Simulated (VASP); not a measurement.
# LuSb (Fm-3m) in VASP: notebook

The runs below take LuSb through single point, relaxation of the atoms, with LDA.

Program: VASP 6.6.1. These are calculated values, not measurements. Logs are shortened: lines on timing, memory, paths and dates and some standing lists are left out, and cuts for length are marked.

## (1) The cell of the first run

Symmetry: Fm-3m, No. 225, cubic system. The conventional cell has a = 6.079 Å, b = 6.079 Å, c = 6.079 Å, α = 90.00°, β = 90.00°, γ = 90.00°. Within 4.0 Å of Lu (site symmetry m-3m) lie 6 Sb at 3.04 Å. Sb (site symmetry m-3m) has 6 Lu at 3.04 Å within 4.0 Å.

## (2) Single point, LDA

INCAR reads:

```
SYSTEM = LuSb
PREC     = Accurate       ! precision mode
ENCUT    = 520            ! plane-wave cutoff, eV
EDIFF    = 1E-7           ! SCF threshold, eV
ISMEAR   = -1             ! smearing method
SIGMA    = 0.05           ! smearing width, eV
LREAL    = .FALSE.        ! projectors in reciprocal space
LASPH    = .TRUE.         ! aspherical terms in the spheres
NELM     = 80             ! most SCF steps
ALGO     = Normal         ! electronic algorithm
ISIF     = 2              ! what is computed and relaxed
LWAVE    = .FALSE.        ! write WAVECAR
LCHARG   = .FALSE.        ! write CHGCAR
GGA      = CA             ! functional
NBANDS   = 22             ! bands
```

KPOINTS reads:

```
Automatic mesh
0
G
  10 10 10
  0 0 0
```

POSCAR reads:

```
LuSb
1.0
    0.0000000000      3.0393308489      3.0393308489
    3.0393308489      0.0000000000      3.0393308489
    3.0393308489      3.0393308489      0.0000000000
Lu Sb
1 1
Direct
    0.0000000000      0.0000000000      0.0000000000
    0.5000000000      0.5000000000      0.5000000000
```

Potentials or basis: VASP PAW PBE potentials, release 64 (Lu, Sb).

The run is started by

```sh
$ cat potpaw_PBE.64/Lu/POTCAR potpaw_PBE.64/Sb/POTCAR > POTCAR
$ mpirun -np 1 vasp_std > vasp.out
```

OUTCAR:

```text
SYSTEM = LuSb
   PREC = Accurate
   ENCUT = 520
   EDIFF = 1E-7
   ISMEAR = -1
   LREAL = .FALSE.
   LASPH = .TRUE.
   NELM = 80
   ISIF = 2
   GGA = CA

 ion  position               nearest neighbor table
   1  0.000  0.000  0.000-   2 3.04   2 3.04   2 3.04   2 3.04   2 3.04   2 3.04
   2  0.500  0.500  0.500-   1 3.04   1 3.04   1 3.04   1 3.04   1 3.04   1 3.04

  LATTYP: Found a face centered cubic cell.
 ALAT       =     6.0786616978

  Lattice vectors:

 A1 = (   0.0000000000,   3.0393308489,   3.0393308489)
 A2 = (   3.0393308489,   0.0000000000,   3.0393308489)
 A3 = (   3.0393308489,   3.0393308489,   0.0000000000)

Analysis of symmetry for initial positions (statically):
=====================================================================
 Subroutine PRICEL returns:
 Original cell was already a primitive cell.

 Routine SETGRP: Setting up the symmetry group for a
 face centered cubic supercell.

 Subroutine GETGRP returns: Found 48 space group operations
 (whereof 48 operations were pure point group operations)
 out of a pool of 48 trial point group operations.

The static configuration has the point symmetry O_h .

Analysis of symmetry for dynamics (positions and initial velocities):
=====================================================================
 Subroutine PRICEL returns:
 Original cell was already a primitive cell.

 Routine SETGRP: Setting up the symmetry group for a
 face centered cubic supercell.

 Subroutine GETGRP returns: Found 48 space group operations
 (whereof 48 operations were pure point group operations)
 out of a pool of 48 trial point group operations.

The dynamic configuration has the point symmetry O_h .

 Subroutine INISYM returns: Found 48 space group operations
 (whereof 48 operations are pure point group operations),
 and found     1 'primitive' translations

----------------------------------------------------------------------------------------

                                     Primitive cell

  volume of cell :      56.1518

  direct lattice vectors                    reciprocal lattice vectors
     0.000000000  3.039330849  3.039330849    -0.164509895  0.164509895  0.164509895
     3.039330849  0.000000000  3.039330849     0.164509895 -0.164509895  0.164509895
     3.039330849  3.039330849  0.000000000     0.164509895  0.164509895 -0.164509895

  length of vectors
     4.298262907  4.298262907  4.298262907     0.284939497  0.284939497  0.284939497

  position of ions in fractional coordinates (direct lattice)
     0.000000000  0.000000000  0.000000000
     0.500000000  0.500000000  0.500000000

  ion indices of the primitive-cell ions
   primitive index   ion index
                 1           1
                 2           2

----------------------------------------------------------------------------------------

 KPOINTS: Automatic mesh

Automatic generation of k-mesh.
 Grid dimensions read from file:
 generate k-points for:   10   10   10

 Generating k-lattice:

  Cartesian coordinates                     Fractional coordinates (reciprocal lattice)
    -0.016450990  0.016450990  0.016450990     0.100000000  0.000000000  0.000000000
     0.016450990 -0.016450990  0.016450990     0.000000000  0.100000000  0.000000000
     0.016450990  0.016450990 -0.016450990     0.000000000  0.000000000  0.100000000

  Length of vectors
     0.028493950  0.028493950  0.028493950

  Shift w.r.t. Gamma in fractional coordinates (k-lattice)
     0.000000000  0.000000000  0.000000000

 Subroutine IBZKPT returns following result:
 ===========================================

 Found     47 irreducible k-points:

 Following reciprocal coordinates:
            Coordinates               Weight
  0.000000  0.000000  0.000000      1.000000
  0.100000  0.000000  0.000000      8.000000
  0.200000  0.000000  0.000000      8.000000
  0.300000  0.000000  0.000000      8.000000
  0.400000  0.000000  0.000000      8.000000
  0.500000  0.000000  0.000000      4.000000
[... 16 lines left out ...]
  0.300000  0.300000  0.000000      6.000000
  0.400000  0.300000  0.000000     24.000000
 [... further k-points ...]
   k-points           NKPTS =     47   k-points in BZ     NKDIM =     47   number of bands    NBANDS=     22
   number of dos      NEDOS =    301   number of ions     NIONS =      2
   total plane-waves  NPLWV =  32768
   dimension x,y,z NGX =    32 NGY =   32 NGZ =   32
   dimension x,y,z NGXF=    64 NGYF=   64 NGZF=   64
   ions per type =               1   1
   NGX,Y,Z   is equivalent  to a cutoff of  12.38, 12.38, 12.38 a.u.
   NGXF,Y,Z  is equivalent  to a cutoff of  24.75, 24.75, 24.75 a.u.
 SYSTEM =  LuSb
   PREC   = accura    normal or accurate (medium, high low for compatibility)
   ISTART =      0    job   : 0-new  1-cont  2-samecut
   ICHARG =      2    charge: 1-file 2-atom 10-const
   ISPIN  =      1    spin polarized calculation?
   LNONCOLLINEAR =      F non collinear calculations
   LSORBIT =      F    spin-orbit coupling
   LASPH  =      T    aspherical Exc in radial PAW
   ENCUT  =  520.0 eV  38.22 Ry    6.18 a.u.   7.99  7.99  7.99*2*pi/ulx,y,z
   NELM   =     80;   NELMIN=  2; NELMDL= -5     # of ELM steps
   EDIFF  = 0.1E-06   stopping-criterion for ELM
   LREAL  =      F    real-space projection
   EDIFFG = 0.1E-05   stopping-criterion for IOM
   NSW    =      0    number of steps for IOM
   IBRION =     -1    ionic relax: 0-MD 1-quasi-New 2-CG
   NFREE  =      0    steps in history (QN), initial steepest desc. (CG)
   ISIF   =      2    stress and relaxation
   ISYM   =      2    0-nonsym 1-usesym 2-fastsym
   POTIM  = 0.5000    time-step for ionic-motion
   TEBEG  =    0.0;   TEEND  =   0.0 temperature during run
   PSTRESS=    0.0 pullay stress
   NELECT =      30.0000    total number of electrons
   NUPDOWN=      -1.0000    fix difference up-down
   EMIN   =  10.00;   EMAX   =-10.00  energy-range for DOS
   EFERMI =   0.00;   METHOD = LEGACY
   ISMEAR =    -1;   SIGMA  =   0.05  broadening in eV -4-tet -1-fermi 0-gaus
   EFERMI_NEDOS =   21; number of points for ismear=-14 and -15
   IALGO  =     38    algorithm
   IMIX   =      4    mixing-type and parameters
     AMIX     =   0.40;   BMIX     =  1.00
     AMIX_MAG =   1.60;   BMIX_MAG =  1.00
  volume/ion in A,a.u.               =      28.08       189.47
  Fermi-wavevector in a.u.,A,eV,Ry     =   1.328395  2.510303 24.009298  1.764634
  Thomas-Fermi vector in A             =   2.457636
   LORBIT       =      0    0 simple, 1 ext, 2 COOP (PROOUT), +10 PAW based schemes
   GGA     = CA    functional components
   LHFCALC =     F    Hartree Fock is set to
   AEXX    =    0.0000 exact exchange contribution
   IVDW    =     0    specifies the selected vdW correction
   LEPSILON=     F    determine dielectric tensor
   LRPA    =     F    only Hartree local field effects (RPA)
 non-spin polarized calculation
  energy-cutoff  :      520.00
  volume of cell :       56.15
 maximum number of plane-waves:      1524
   NGX = 15   NGY = 15   NGZ = 15

 number of electron      30.0000010 magnetization

 Free energy of the ion-electron system (eV)
  ---------------------------------------------------
  ext. energy  EPLUGINS =         0.00000000
  ---------------------------------------------------
  free energy    TOTEN  =       -12.05156824 eV

  energy without entropy =      -12.04843694  energy(sigma->0) =      -12.05000259

 E-fermi :   4.6700     XC(G=0): -10.5410

 val. band max:        4.6644211356   @ k =   0.5000   0.4000   0.0000
 cond. band min:       4.7574150343   @ k =   0.1000   0.0000   0.0000
 fundamental gap:      0.0929938987
 Fermi energy:         4.6699836130

 k-point     1 :       0.0000    0.0000    0.0000
  band No.  band energies     occupation
      1     -51.6742      2.00000
      2     -22.5116      2.00000
      3     -22.5116      2.00000
      4     -22.5116      2.00000
      5      -5.7517      2.00000
      6      -0.7486      2.00000
[... 14 lines left out ...]
     21       8.1759      0.00000
     22      11.4641      0.00000

 k-point     2 :       0.1000    0.0000    0.0000
  band No.  band energies     occupation
      1     -51.6741      2.00000
      2     -22.5176      2.00000
      3     -22.5118      2.00000
      4     -22.5118      2.00000
      5      -5.6355      2.00000
      6      -0.7495      2.00000
[... 14 lines left out ...]
     21       9.0112      0.00000
     22      11.8018      0.00000

 k-point     3 :       0.2000    0.0000    0.0000
  band No.  band energies     occupation
      1     -51.6738      2.00000
      2     -22.5332      2.00000
      3     -22.5126      2.00000
      4     -22.5126      2.00000
      5      -5.3023      2.00000
      6      -0.7510      2.00000
[... 14 lines left out ...]
     21      10.4177      0.00000
     22      12.2322      0.00000

 k-point     4 :       0.3000    0.0000    0.0000
  band No.  band energies     occupation
      1     -51.6734      2.00000
      2     -22.5524      2.00000
      3     -22.5135      2.00000
      4     -22.5135      2.00000
      5      -4.8073      2.00000
      6      -0.7489      2.00000
[... 14 lines left out ...]
     21      10.1895      0.00000
     22      12.9089      0.00000

 k-point     5 :       0.4000    0.0000    0.0000
  band No.  band energies     occupation
      1     -51.6731      2.00000
      2     -22.5678      2.00000
      3     -22.5143      2.00000
      4     -22.5143      2.00000
      5      -4.2864      2.00000
      6      -0.7331      2.00000
[... 14 lines left out ...]
     21      10.6702      0.00000
     22      12.2705      0.00000

 k-point     6 :       0.5000    0.0000    0.0000
  band No.  band energies     occupation
      1     -51.6730      2.00000
      2     -22.5736      2.00000
      3     -22.5145      2.00000
      4     -22.5145      2.00000
      5      -4.0337      2.00000
      6      -0.7267      2.00000
[... 14 lines left out ...]
     21      10.6298      0.00000
     22      12.3889      0.00000

 k-point     7 :       0.1000    0.1000    0.0000
  band No.  band energies     occupation
      1     -51.6740      2.00000
      2     -22.5163      2.00000
      3     -22.5136      2.00000
      4     -22.5136      2.00000
      5      -5.5995      2.00000
      6      -0.7464      2.00000
[... 324 lines left out ...]
      6      -0.7355      2.00000
[... 14 lines left out ...]
     21      10.2335      0.00000
     22      12.9188      0.00000

 k-point    21 :      -0.3000    0.2000    0.0000
  band No.  band energies     occupation
      1     -51.6730      2.00000
      2     -22.5575      2.00000
      3     -22.5318      2.00000
      4     -22.5147      2.00000
      5      -4.2912      2.00000
      6      -0.7353      2.00000
[... 14 lines left out ...]
     21      11.4119      0.00000
     22      12.6017      0.00000

 k-point    22 :      -0.2000    0.2000    0.0000
  band No.  band energies     occupation
      1     -51.6733      2.00000
      2     -22.5479      2.00000
      3     -22.5273      2.00000
      4     -22.5121      2.00000
      5      -4.6966      2.00000
      6      -0.7395      2.00000
[... 14 lines left out ...]
     21      11.2943      0.00000
     22      12.6116      0.00000

 k-point    23 :       0.3000    0.3000    0.0000
  band No.  band energies     occupation
      1     -51.6731      2.00000
      2     -22.5451      2.00000
      3     -22.5256      2.00000
      4     -22.5256      2.00000
      5      -4.7143      2.00000
      6      -0.7376      2.00000
[... 14 lines left out ...]
     21      10.1542      0.00000
     22      14.0088      0.00000

 k-point    24 :       0.4000    0.3000    0.0000
  band No.  band energies     occupation
      1     -51.6728      2.00000
      2     -22.5537      2.00000
      3     -22.5291      2.00000
      4     -22.5276      2.00000
      5      -4.4602      2.00000
      6      -0.7376      2.00000
[... 14 lines left out ...]
     21       9.7677      0.00000
     22      13.5758      0.00000

 [... further k-points ...]

------------------------ aborting loop because EDIFF is reached ----------------------------------------

  FORCE on cell =-STRESS in cart. coord.  units (eV):
  Direction    XX          YY          ZZ          XY          YZ          ZX
  --------------------------------------------------------------------------------------
  -------------------------------------------------------------------------------------
  Total       -1.5118956     -1.5118956     -1.5118956      0.0000000      0.0000000     -0.0000000
  in kB      -43.1388389    -43.1388389    -43.1388389      0.0000000      0.0000000     -0.0000000
  external PRESSURE =     -43.1388389 kB  Pullay stress =       0.0000000 kB

 VOLUME and BASIS-vectors are now :
 -----------------------------------------------------------------------------
  energy-cutoff  :      520.00
  volume of cell :       56.15
      direct lattice vectors                 reciprocal lattice vectors
     0.000000000  3.039330849  3.039330849    -0.164509895  0.164509895  0.164509895
     3.039330849  0.000000000  3.039330849     0.164509895 -0.164509895  0.164509895
     3.039330849  3.039330849  0.000000000     0.164509895  0.164509895 -0.164509895

 POSITION                                       TOTAL-FORCE (eV/Angst)
 -----------------------------------------------------------------------------------
      0.00000      0.00000      0.00000         0.000000      0.000000     -0.000000
      3.03933      3.03933      3.03933        -0.000000     -0.000000      0.000000
 -----------------------------------------------------------------------------------
    total drift:                                0.000000     -0.000000     -0.000000

  FREE ENERGIE OF THE ION-ELECTRON SYSTEM (eV)
  ---------------------------------------------------
  free  energy   TOTEN  =       -12.0515682393 eV

  energy  without entropy=      -12.0484369358  energy(sigma->0) =      -12.05000259
```

It took 32 s on 1 thread of AMD EPYC 9R45 (Zen 5), shared host; peak memory 0.17 GiB.

What came out:

```
Free energy            : -12.0516 eV
Pressure               : -4.3 GPa
Band gap on the k mesh : zero (bands 15 and 16 overlap by 1.37 eV)
```

Caveat: the cell stands under tension; the PAW data sets were made with another functional, which shifts forces and pressure a little; spin-orbit coupling is left out, which moves the levels of the heavy elements.

## (3) Relaxation of the atoms, LDA

This run uses another cell than the first one, of 11.23 Å³/atom.

INCAR reads:

```
SYSTEM = LuSb
ALGO = Normal
EDIFF = 1E-7
EDIFFG = -0.01
ENCUT = 520
GGA = CA
IBRION = 2
ISIF = 2
ISMEAR = -1
LASPH = .TRUE.
LCHARG = .FALSE.
LREAL = .FALSE.
LWAVE = .FALSE.
NELM = 80
NSW = 50
PREC = Accurate
SIGMA = 0.05
```

KPOINTS reads:

```
k-points
0
G
  10 10 10
  0 0 0
```

POSCAR reads:

```
LuSb
1.0
    0.0000000000      2.2393981164      2.2393981164
    2.2393981164      0.0000000000      2.2393981164
    2.2393981164      2.2393981164      0.0000000000
Lu Sb
1 1
Direct
    0.0000000000      0.0000000000      0.0000000000
    0.5000000000      0.5000000000      0.5000000000
```

Potentials or basis: VASP PAW PBE potentials, release 64 (Lu, Sb).

The run is started by

```sh
$ cat potpaw_PBE.64/Lu/POTCAR potpaw_PBE.64/Sb/POTCAR > POTCAR
$ mpirun -np 1 vasp_std > vasp.out
```

Wall time 15 s (1 thread of AMD EPYC 9R45 (Zen 5), shared host); peak memory 0.12 GiB.

Results (log left out):

```
Free energy             : 3.1987 eV
Pressure after relaxing : 340.4 GPa
Band gap on the k mesh  : zero (bands 15 and 16 overlap by 2.96 eV)
```

Final structure:
```xyz
2
Lattice="0.0000 2.2394 2.2394 2.2394 0.0000 2.2394 2.2394 2.2394 0.0000" Properties=species:S:1:pos:R:3 pbc="T T T"
Lu    0.0000    0.0000    0.0000
Sb    2.2394    2.2394    2.2394
```

Levels at points of the mesh, in eV from the Fermi level:
| k point | band 12 | band 13 | band 14 | band 15 | band 16 | band 17 | band 18 | band 19 |
| --- | --- | --- | --- | --- | --- | --- | --- | --- |
| (0.00, 0.00, 0.00) | -5.19 | -0.43 | -0.43 | -0.43 | 2.96 | 2.96 | 5.70 | 5.70 |
| (0.50, 0.00, 0.00) | -5.17 | -4.89 | -4.67 | -4.67 | 3.96 | 3.96 | 6.20 | 6.49 |
| (0.50, 0.50, 0.00) | -5.17 | -4.49 | -2.83 | 2.32 | 2.32 | 5.52 | 6.56 | 6.56 |

Caveat: the relaxation stopped at its first step, so nothing moved; the PAW data sets were made with another functional, which shifts forces and pressure a little; spin-orbit coupling is left out, which moves the levels of the heavy elements.

[end of part 1 of 2]
